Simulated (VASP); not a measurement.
# BiF3: NMR shieldings

Aim: NMR shielding tensors and field gradients of BiF3. The cell has space group Fm-3m. The start is a cell from a database of measured crystal structures.

Main program and level: VASP 6.6.1; LDA; plane waves and PAW (Bi_d, F), in the first sound run; inputs show where later runs differ.

This is a report of a sequence of runs, with most program output left out.

### 1. Starting point

It takes space group Fm-3m (No. 225, cubic). Conventional cell: a = 5.783 Å, b = 5.783 Å, c = 5.783 Å, α = 90.00°, β = 90.00°, γ = 90.00°. Bi has 8 F at 2.50 Å nearest. Nearest to F lie 4 F at 2.50 Å and 4 Bi at 2.50 Å. Nearest to F lie 8 F at 2.50 Å. Farther neighbours and most contacts between anions are not listed.

Structure file:

```xyz
4
Lattice="0.0000 2.8916 2.8916 2.8916 0.0000 2.8916 2.8916 2.8916 0.0000" Properties=species:S:1:pos:R:3 pbc="T T T"
Bi    0.0000    0.0000    0.0000
F     4.3374    4.3374    4.3374
F     1.4458    1.4458    1.4458
F     2.8916    2.8916    2.8916
```

### 2. Ground state

A ground-state run shows first whether the cell has a gap, which the response steps need; its size sets how fine their mesh has to be.

Input file INCAR:

```
SYSTEM = BiF3
PREC = Accurate
ENCUT = 520
EDIFF = 1E-07
NELM = 100
ISMEAR = 0
SIGMA = 0.01
LREAL = .FALSE.
ALGO = Normal
GGA = CA
NBANDS = 24
LORBIT = 11
LWAVE = .FALSE.
LCHARG = .FALSE.
KPAR = 2
```

Input file POSCAR:

```
BiF3
1.0
    0.0000000000      2.8916000000      2.8916000000
    2.8916000000      0.0000000000      2.8916000000
    2.8916000000      2.8916000000      0.0000000000
Bi F
1 3
Direct
    0.0000000000      0.0000000000      0.0000000000
    0.7500000000      0.7500000000      0.7500000000
    0.2500000000      0.2500000000      0.2500000000
    0.5000000000      0.5000000000      0.5000000000
```

Input file KPOINTS:

```
Automatic mesh
0
Gamma
6 6 6
0 0 0
```

Potentials, in the order of the species: Bi_d and F (PBE family, release 64).

Command:

```
> mpirun -np 2 vasp_std
```

The job ended after 5 s (2 MPI ranks of Intel Xeon 6975P-C (Granite Rapids), shared host; peak memory 0.28 GiB).

The gap is read on the k-mesh alone, so it is an upper bound where the band edges lie off the mesh. The PAW data sets were made with PBE, though LDA sets exist; this is a small mismatch.

This step gave:

```yaml
free_energy_toten: -20.72 eV
fermi_energy: 3.955 eV
pressure: -11.13 GPa
gap_on_the_k_mesh: 3.938 eV
least_direct_gap_on_the_k_mesh: 4.151 eV
```

The cell has a gap of 3.94 eV on this mesh and a pressure of -11.1 GPa, which holds the misfit of the given cell and coordinates with this functional, and any error of cutoff, mesh and data sets. Spin-orbit coupling is left out, which can shift or reorder these edges.

### 3. Shielding tensors

This step: chemical shifts by linear response (GIPAW), LDA; plane waves and PAW (Bi_d, F) (VASP 6.6.1).

LCHIMAG computes the induced currents by linear response. It needs tightly converged orbitals and a cutoff well above the default; LEFG adds the field gradients at no cost.

Input file INCAR:

```
SYSTEM = BiF3
PREC = Accurate
ENCUT = 560
EDIFF = 1E-09
NELM = 100
ISMEAR = 0
SIGMA = 0.01
LREAL = .FALSE.
ALGO = Normal
GGA = CA
NBANDS = 24
LWAVE = .FALSE.
LCHARG = .FALSE.
KPAR = 2
LCHIMAG = .TRUE.
LEFG = .TRUE.
DQ = 0.001
ICHIBARE = 1
LNMR_SYM_RED = .TRUE.
```

POSCAR is that of step 2.

KPOINTS is that of step 2.

Potentials, in the order of the species: Bi_d and F (LDA family, release 64).

Command:

```
> mpirun -np 2 vasp_std
```

Run time: 1.7 min. Hardware: 2 MPI ranks; peak memory 0.45 GiB; 3.1 min of CPU time.

Spin-orbit coupling is left out, which changes shieldings on and beside heavy atoms by much.

This step gave:

```
free energy (TOTEN)            : -20.58 eV
Fermi energy                   : 3.959 eV
pressure                       : -11.06 GPa
gap on the k-mesh              : 3.931 eV
least direct gap on the k-mesh : 4.145 eV
```

Valence and core; the G = 0 term is that of a spherical sample. NMR shielding, by row:

| atom | isotropic shielding (ppm) | span (ppm) | skew | isotropic shielding without the G = 0 term (ppm) |
| --- | --- | --- | --- | --- |
| Bi1 | 7329 | 0 | - | 7317 |
| F2 | 52.78 | 0 | - | 40.76 |
| F3 | 52.78 | 0 | - | 40.76 |
| F4 | 39.29 | 0 | - | 27.27 |

Electric field gradients, by row:

| atom | Vxx (V/Å²) | Vyy (V/Å²) | Vzz (V/Å²) | asymmetry |
| --- | --- | --- | --- | --- |
| Bi1 | -0.001 | -0.001 | 0.001 | - |
| F2 | 0.003 | 0.003 | -0.006 | - |
| F3 | 0.003 | 0.003 | -0.006 | - |
| F4 | 0.003 | 0.003 | -0.006 | - |

### 4. Summary of results

| Item | Value |
| --- | --- |
| Bi, isotropic shielding | 7329.3 ppm |
| F, isotropic shielding | 39.3, 52.8 ppm |

What this shows: At LDA the isotropic shieldings are Bi 7329.3 ppm; F 39.3, 52.8 ppm. In the first run all tensors are isotropic to 0.5 ppm, as the cubic site symmetry asks. In the undistorted cell the field gradients vanish by symmetry; what its table shows is numerical noise. Shifts were not obtained, since a shift is the shielding of a reference compound, computed alike, less these values; differences between sites of one element need no reference, and the more shielded site has the lower shift. The G = 0 term is the part set by the sample's shape, taken here for a sphere. Spin-orbit effects on the shifts of and near heavy atoms are left out. No finer mesh was run. The cell has space group Fm-3m. The given cell is kept, although it stands at -11.1 GPa at LDA and ENCUT = 560 eV, which holds the mismatch of the given cell with this functional and any basis-set error.

[Lines on the potential files, build, host, timing and source positions are cut from VASP's logs without a mark.]

[Logs are printed without paths, hosts, clocks, repeated set-up lines and the standing remarks that a program may print on its own settings, such as how far it seeks lower states.]

[Hosts, paths, dates, database ids (printed as entryN), source tags and the programs' standing remarks are cut or masked in the printed files.]
